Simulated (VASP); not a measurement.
A run of VASP 6.6.1:

File INCAR:

```
SYSTEM = SnAu
ALGO = Normal ; EDIFF = 1E-6
ENCUT = 520 ; GGA = PS
GGA_COMPAT = .False. ; ISIF = 2
ISMEAR = 1 ; KPAR = 4
LASPH = .True. ; LCHARG = .False.
LMAXMIX = 4 ; LNONCOLLINEAR = .True.
LORBIT = 11 ; LREAL = .False.
LSORBIT = .True. ; LWAVE = .False.
MAGMOM = 0 0 0 0 0 0 0 0 0 0 0 0 ; NELM = 80
PREC = Accurate ; SIGMA = 0.1
```

KPOINTS

```
k-points
0
Gamma
  12 12 7
  0 0 0
```

The input POSCAR:

```
SnAu                                    
1.0
    4.3282959393      0.0000000000      0.0000000000
   -2.1641479697      3.7484142385      0.0000000000
    0.0000000000      0.0000000000      5.5630062730
  Sn              Au            
     2     2
Direct
     0.3333333332999970    0.6666666667000030    0.2500000000000000
     0.6666666667000030    0.3333333332999970    0.7500000000000000
     0.0000000000000000    0.0000000000000000    0.0000000000000000
     0.0000000000000000    0.0000000000000000    0.5000000000000000
```

The input KPOINTS_OPT:

```
explicit points
168
Reciprocal
 0.0000000000  0.0000000000  0.0000000000 1
 0.0555555556  0.0000000000  0.0000000000 1
 0.1111111111  0.0000000000  0.0000000000 1
 0.1666666667  0.0000000000  0.0000000000 1
 0.2222222222  0.0000000000  0.0000000000 1
 0.2777777778  0.0000000000  0.0000000000 1
[... 160 lines left out ...]
 0.5000000000  0.0000000000  0.0307041700 1
 0.5000000000  0.0000000000 -0.0307041700 1
```

Potentials or basis: VASP PAW PBE potentials, release 64 (Sn_d, Au).

Launch:

```console
$ cat potpaw_PBE.64/Sn_d/POTCAR potpaw_PBE.64/Au/POTCAR > POTCAR
$ mpirun -np 4 vasp_ncl > vasp.out
```

Hardware: 4 MPI ranks on Intel(R) Xeon(R) Platinum 8559C (Emerald Rapids), on a shared host.

Estimate the wall time of this run.

Run time: 3.6 min on 4 MPI ranks on Intel(R) Xeon(R) Platinum 8559C (Emerald Rapids), with other jobs on the host, peak memory 1.1 GiB a rank. Counts: scf iterations 42, k points 76.
